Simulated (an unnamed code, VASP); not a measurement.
# GaPO4 in two plane-wave programs, part 2 of 2

Wanted: the spread between two codes on one cell, functional and k mesh.

VASP 6.6.1 and the unnamed code.

So far: Starting point; VASP: single point, LDA.

### 3. The unnamed code: single point, LDA

Level of this step: the unnamed code beside VASP: Kohn-Sham DFT, plane waves, LDA (unnamed code).

The unnamed code runs on its default PAW (the set named soft_2) files.

The same cell, functional (in two slightly different forms), mesh and smearing now go to the unnamed code, which takes its cutoff from its data sets.

The input, input.yaml:

```yaml
crystal:
  lattice:
    - [4.899, 0.0, 0.0]
    - [-2.4495, 4.2426584531, 0.0]
    - [0.0, 0.0, 11.034]
  atoms:
    - { symbol: Ga, position: [0.5435, 0.5435, 0.0] }
    - { symbol: Ga, position: [0.0, 0.4565, 0.6666666667] }
    - { symbol: Ga, position: [0.4565, 0.0, 0.3333333333] }
    - { symbol: P, position: [0.5442, 0.5442, 0.5] }
    - { symbol: P, position: [0.0, 0.4558, 0.1666666667] }
    - { symbol: P, position: [0.4558, 0.0, 0.8333333333] }
    - { symbol: O, position: [0.5913, 0.8627, 0.4610333333] }
    - { symbol: O, position: [0.1373, 0.7286, 0.7943666667] }
    - { symbol: O, position: [0.2714, 0.4087, 0.1277] }
    - { symbol: O, position: [0.8627, 0.5913, 0.5389666667] }
    - { symbol: O, position: [0.7286, 0.1373, 0.2056333333] }
    - { symbol: O, position: [0.4087, 0.2714, 0.8723] }
    - { symbol: O, position: [0.5931, 0.91, 0.9405333333] }
    - { symbol: O, position: [0.09, 0.6831, 0.2738666667] }
    - { symbol: O, position: [0.3169, 0.4069, 0.6072] }
    - { symbol: O, position: [0.91, 0.5931, 0.0594666667] }
    - { symbol: O, position: [0.6831, 0.09, 0.7261333333] }
    - { symbol: O, position: [0.4069, 0.3169, 0.3928] }
hamiltonian:
  xc: lda
  pseudopotentials: { kind: paw }
kpoints:
  mp_grid: { grid: [5, 5, 2] }
scf:
  occupations: { method: gaussian, width: 0.01 }
  n_extra_bands: 8
output:
  forces: true
  stress: true
  eigenvalues: true
```

The run is started by

```console
$ dft run input.yaml --threads 8 --pin off --max-ram 18432MiB --backend cpu --events-out ev --progress --plain --runs-dir out
```

Numbers of over 12 decimals in the logs are rounded to 6 here.

The program printed:

```text
scf.n_extra_bands = 8 over 63 filled bands (N_el = 126.0): the run solves 71 bands
Engine: dft, aarch64-unknown-linux-gnu
Pseudopotentials: kind: paw
Pseudopotential: Ga, paw, valence charge 13, recommended cutoff 420 eV (normal), Ga.paw
Pseudopotential: P, paw, valence charge 5, recommended cutoff 420 eV (normal), P.paw
Pseudopotential: O, paw, valence charge 6, recommended cutoff 420 eV (normal), O.paw
Functional definition: SPW92
  exchange = slater_x
  correlation = pw_c
Crystal: 18 atoms, lattice volume = 229.339 Å³
Basis set: ecut = 420 eV, 4495 PW (Γ)
Bands: 71, of which v1, the nominal top of the filled ones, is band 63 counted from 1 (62 counted from 0)
Symmetry: 6 space group operations
Space group: P3121 (ITA 152), of the structure as read, at distance tolerance 6.1e-5 Å
k-points: 10 of 50 (time reversal used)
Non-local potential: Ga, projectors of the file, l = 0: 2, l = 1: 2, l = 2: 3, l = 3: 1
Non-local potential: P, projectors of the file, l = 0: 2, l = 1: 2, l = 2: 2
Non-local potential: O, projectors of the file, l = 0: 2, l = 1: 2, l = 2: 1
PAW form: soft (Blöchl's): semilocal exchange-correlation on the pseudo side does not see the compensation charge
PAW frozen core: Ga, regenerated for the run's functional, and the local potential with it (the file was generated under x = pbe(κ = 0.804, μ = 0.219515), c = pbe(β = 0.066725))
PAW frozen core: P, regenerated for the run's functional, and the local potential with it (the file was generated under x = pbe(κ = 0.804, μ = 0.219515), c = pbe(β = 0.066725))
PAW frozen core: O, regenerated for the run's functional, and the local potential with it (the file was generated under x = pbe(κ = 0.804, μ = 0.219515), c = pbe(β = 0.066725))
PAW one-centre angular grid: Ga, 590 points (default); XC on 64 Gauss nodes
PAW one-centre angular grid: P, 110 points (default); XC on 64 Gauss nodes
PAW one-centre angular grid: O, 110 points (default); XC on 64 Gauss nodes
Initial density: superposition of atomic densities (neutral atoms: chi_scale 0, normalization atom), corrected by the library's trained network
Initial wavefunctions: pseudopotential atomic-orbital guess
Functional: x = slater, c = lda
SCF iter   1: F=—  HF=-19970.682310 eV  |F-HF|=—  |Δ(HF+E_count)|=         —  Δρ=1.45e-2  dr2=4.15e-1  ethr=1.77e-3  ⟨swp⟩=10.4  Hψ=3967  notcnv=0
preconditioner: auto → Resta (q_TF=auto, 2.469 Å⁻¹)  ε∞=3.9  [insulator: Δε(μ)=4.497 eV  Ē_g=16.080 eV  σ=0.010 eV  W_gap=1.00  n_scr=50 (ndim 8)  ℏωp=27.5 eV  f_vac=0.151  D(μ)=0.00/eV (n_scr^D=0)  ε∞_Penn≈3.9]
SCF iter   2: F=—  HF=-19970.561904 eV  |F-HF|=—  |Δ(HF+E_count)|=   1.20e-1  Δρ=3.55e-3  dr2=1.68e-2  ethr=3.29e-4  ⟨swp⟩=3.5  Hψ=1320  notcnv=0  defer=24
SCF iter   3: F=—  HF=-19970.557724 eV  |F-HF|=—  |Δ(HF+E_count)|=   4.18e-3  Δρ=1.69e-3  dr2=5.38e-3  ethr=1.33e-5  ⟨swp⟩=4.5  Hψ=1228  notcnv=0  defer=24
SCF iter   4: F=—  HF=-19970.556416 eV  |F-HF|=—  |Δ(HF+E_count)|=   1.31e-3  Δρ=3.43e-4  dr2=2.23e-4  ethr=4.27e-6  ⟨swp⟩=3.3  Hψ=1279  notcnv=0  defer=24
SCF iter   5: F=—  HF=-19970.556334 eV  |F-HF|=—  |Δ(HF+E_count)|=   8.15e-5  Δρ=1.52e-4  dr2=5.00e-5  ethr=1.77e-7  ⟨swp⟩=2.5  Hψ=1289  notcnv=0  defer=24
SCF iter   6: F=—  HF=-19970.556092 eV  |F-HF|=—  |Δ(HF+E_count)|=   2.42e-4  Δρ=3.68e-5  dr2=3.87e-6  ethr=3.97e-8  ⟨swp⟩=2.2  Hψ=1207  notcnv=0  defer=24
SCF iter   7: F=—  HF=-19970.556094 eV  |F-HF|=—  |Δ(HF+E_count)|=   1.59e-6  Δρ=6.27e-6  dr2=1.21e-7  ethr=3.07e-9  ⟨swp⟩=3.0  Hψ=1511  notcnv=0  defer=24
SCF iter   8: F=-19970.556094 eV  HF=-19970.556094 eV  |F-HF|=3.67e-8  |Δ(HF+E_count)|=   6.30e-8  Δρ=5.14e-6  dr2=4.64e-8  ethr=7.94e-11  ⟨swp⟩=17.1  Hψ=3379  notcnv=0
SCF 1 converged in 8 iterations: F = -19970.556094 eV  dr2 = 4.64e-8
  greatest PAW one-centre occupation: 0.996 electrons in one spin orbital (limit 2), on the Ga atom at site 1 (counted from 0), in its partial waves of l = 2
SCF converged after 8 iterations
Free energy (F): -19970.556094 eV
Harris-Foulkes:  -19970.556094 eV  (|F-HF|=3.67e-8)
Internal energy: -19970.556094 eV  (E = F + TS)
E sigma→0 (E₀):  -19970.556094 eV
Fermi energy:    5.341358 eV
--- Per-component energies (eV) ---
  E_band       = -659.962778
  E_kinetic    = 2702.710903
  E_local      = -12600.100250  (includes V_loc(G=0)·N_el)
  E_nonlocal   = 2004.614530
  E_hartree    = 5237.328730
  E_xc         = -1256.906546
  E_vxc        = -1474.647224  (∫ρ·V_xc dr)
  E_paw        = -9162.226111  (= ΣΔE_a)
  E_vpaw       = -1767.227462  (= ΣTr[D̂ρ^β])
  E_aug_tail   = 0.030043  (compensation charges beyond the density's cutoff)
  E_ewald      = -6902.707947
  E_core_change = 6.700552  (= ΣΔE_core)
  E_smearing   = -0.000000  (= −TS)
  E_closure    = -0.000000  (closes the sum)
  Σ components = -19970.556094   (vs F -19970.556094, Δ=0.00e0)
--- Forces (eV/Å), atoms counted from 1 ---
  atom   1  Ga     0.02315583     0.04010708     0.00000000
  atom   2  Ga     0.02315583    -0.04010708    -0.00000000
  atom   3  Ga    -0.04631166     0.00000000     0.00000000
  atom   4  P     -0.23286982    -0.40334236    -0.00000000
  atom   5  P     -0.23286982     0.40334236     0.00000000
  atom   6  P      0.46573964     0.00000000    -0.00000000
  atom   7  O     -0.26364758     0.50216328    -0.23607610
  atom   8  O     -0.30306237    -0.47940715    -0.23607610
  atom   9  O      0.56670995    -0.02275614    -0.23607610
  atom  10  O      0.56670995     0.02275614     0.23607610
  atom  11  O     -0.26364758    -0.50216328     0.23607610
  atom  12  O     -0.30306237     0.47940715     0.23607610
  atom  13  O      0.11965641    -0.21170308     0.28340418
  atom  14  O      0.12351204     0.20947703     0.28340418
  atom  15  O     -0.24316845     0.00222605     0.28340418
  atom  16  O     -0.24316845    -0.00222605    -0.28340418
  atom  17  O      0.11965641     0.21170308    -0.28340418
  atom  18  O      0.12351204    -0.20947703    -0.28340418
  max |Σ_I F_I| component: 2.22e-16 eV/Å
--- Stress (GPa, compression-positive) ---
       -0.256562       0.000000       0.000000
        0.000000      -0.256562      -0.000000
        0.000000      -0.000000      -0.814174
  P = ⅓ Tr σ = -0.4424 GPa (-4.424 kbar)
--- Band table (eV; the first three rows and the last of 10) ---
  k-point 0: bands = [... 59 lower, 2.5442, 2.8458, 2.9109, 2.9109, 7.6695, 9.3750, 9.3750, 11.4775, ... 4 higher]
  k-point 1: bands = [... 59 lower, 2.8249, 2.8427, 2.8427, 2.9313, 8.2294, 8.2294, 10.0654, 11.2772, ... 4 higher]
  k-point 2: bands = [... 59 lower, 2.5615, 2.8340, 2.8968, 2.9584, 8.2358, 9.4643, 9.6145, 11.3642, ... 4 higher]
  k-point 9: bands = [... 59 lower, 2.7463, 2.8331, 2.9153, 2.9593, 9.5947, 9.6238, 9.9322, 11.2856, ... 4 higher]
```

Elapsed: 4.7 s, on 8 threads of Arm Neoverse N1, shared host; peak memory 0.85 GiB; 34 s of CPU time.

The run ends at a pressure of -0.44 GPa, with forces up to 0.61 eV/Å.

### 4. Side by side

Known differences besides the potentials themselves: the two LDA forms differ slightly; the cutoff is 420 eV in the unnamed code and 520 eV in VASP; the unnamed code makes its cores anew for this functional, VASP keeps those of its PBE data sets; VASP's log shows a relativistic correction to its local exchange, the unnamed code's none. Total energies have different zeros and are not compared.

The two programs side by side:

| quantity | unnamed code | VASP | difference |
| --- | --- | --- | --- |
| pressure (GPa) | -0.44 | 0.48 | -0.92 |
| pressure without the unnamed code's Pulay correction (GPa) | -1.32 | 0.48 | -1.80 |
| gap on the k mesh (eV) | 4.656 | 4.656 | 0.000 |

Forces on 7 of the 18 atoms, those with the largest forces and the largest differences (eV/Å; atoms numbered as in POSCAR):

| atom | unnamed code x, y, z | VASP x, y, z |
| --- | --- | --- |
| P4 | -0.233, -0.403, 0.000 | -0.219, -0.380, 0.000 |
| O7 | -0.264, 0.502, -0.236 | -0.291, 0.599, -0.241 |
| O8 | -0.303, -0.479, -0.236 | -0.373, -0.552, -0.241 |
| O9 | 0.567, -0.023, -0.236 | 0.665, -0.047, -0.241 |
| O10 | 0.567, 0.023, 0.236 | 0.665, 0.047, 0.241 |
| O11 | -0.264, -0.502, 0.236 | -0.291, -0.599, 0.241 |
| O12 | -0.303, 0.479, 0.236 | -0.373, 0.552, 0.241 |

The forces differ by 47 meV/Å r.m.s., which is 15.6 % of the r.m.s. force of 0.30 eV/Å (both taken over all components). A gap on the mesh is an upper bound, since the band edges may lie between its points. The unnamed code's pressure holds a Pulay correction of 0.88 GPa; VASP's holds none.

### 5. Other set-ups

Further runs change the set-up of one program: the unnamed code's method, potentials or start, or VASP's data sets, cutoff or form of LDA. The table gives the unnamed code less VASP for each quantity, since a change that brings one quantity closer may part another.

| run | r.m.s. force difference (meV/Å) | pressure (GPa) | gap on the k mesh (eV) | pressure without the unnamed code's Pulay correction (GPa) |
| --- | --- | --- | --- | --- |
| as above | 47 | -0.92 | 2.2e-4 | -1.8 |
| cores kept as stored | 20 | -0.47 | 0.0058 | -1.3 |
| norm-conserving potentials (cutoff 1143 eV) | 140 | -2.2 | 0.031 |  |

Wall times of the further runs, in the table's order: the unnamed code 4.6 s and the unnamed code 20 s, on 8 threads of Arm Neoverse N1, shared host.

### 6. Outcome

```json
{"r.m.s. force difference (single point, LDA)": "16 % of the r.m.s. force", "difference in pressure (single point, LDA)": "-0.92 GPa"}
```

In words: The r.m.s. force difference is 16 % of the r.m.s. force (single point, LDA), beyond the 3 % picked in this series as the mark of a large difference. Single point, LDA, cores kept as stored: r.m.s. force difference goes from 47 to 20 meV/Å; the difference in pressure goes from -0.92 to -0.47 GPa; the difference in gap on the k mesh goes from 2.2e-4 to 0.0058 eV; the difference in pressure without the unnamed code's Pulay correction goes from -1.8 to -1.3 GPa. Single point, LDA, norm-conserving potentials (cutoff 1143 eV): r.m.s. force difference goes from 47 to 140 meV/Å; the difference in pressure goes from -0.92 to -2.2 GPa; the difference in gap on the k mesh goes from 2.2e-4 to 0.031 eV. 1 further run of this series is not shown here. Such differences can come from data sets, numerical settings and the points named under the comparisons, not from the functional's error against experiment.

[Lines on the potential files, build, host, timing and source positions are cut from VASP's logs without a mark.]

[Logs are printed without paths, hosts, clocks, repeated set-up lines and the standing remarks that a program may print on its own settings, such as how far it seeks lower states.]

[Hosts, paths, dates, database ids (printed as entryN), source tags and the programs' standing remarks are cut or masked in the printed files.]
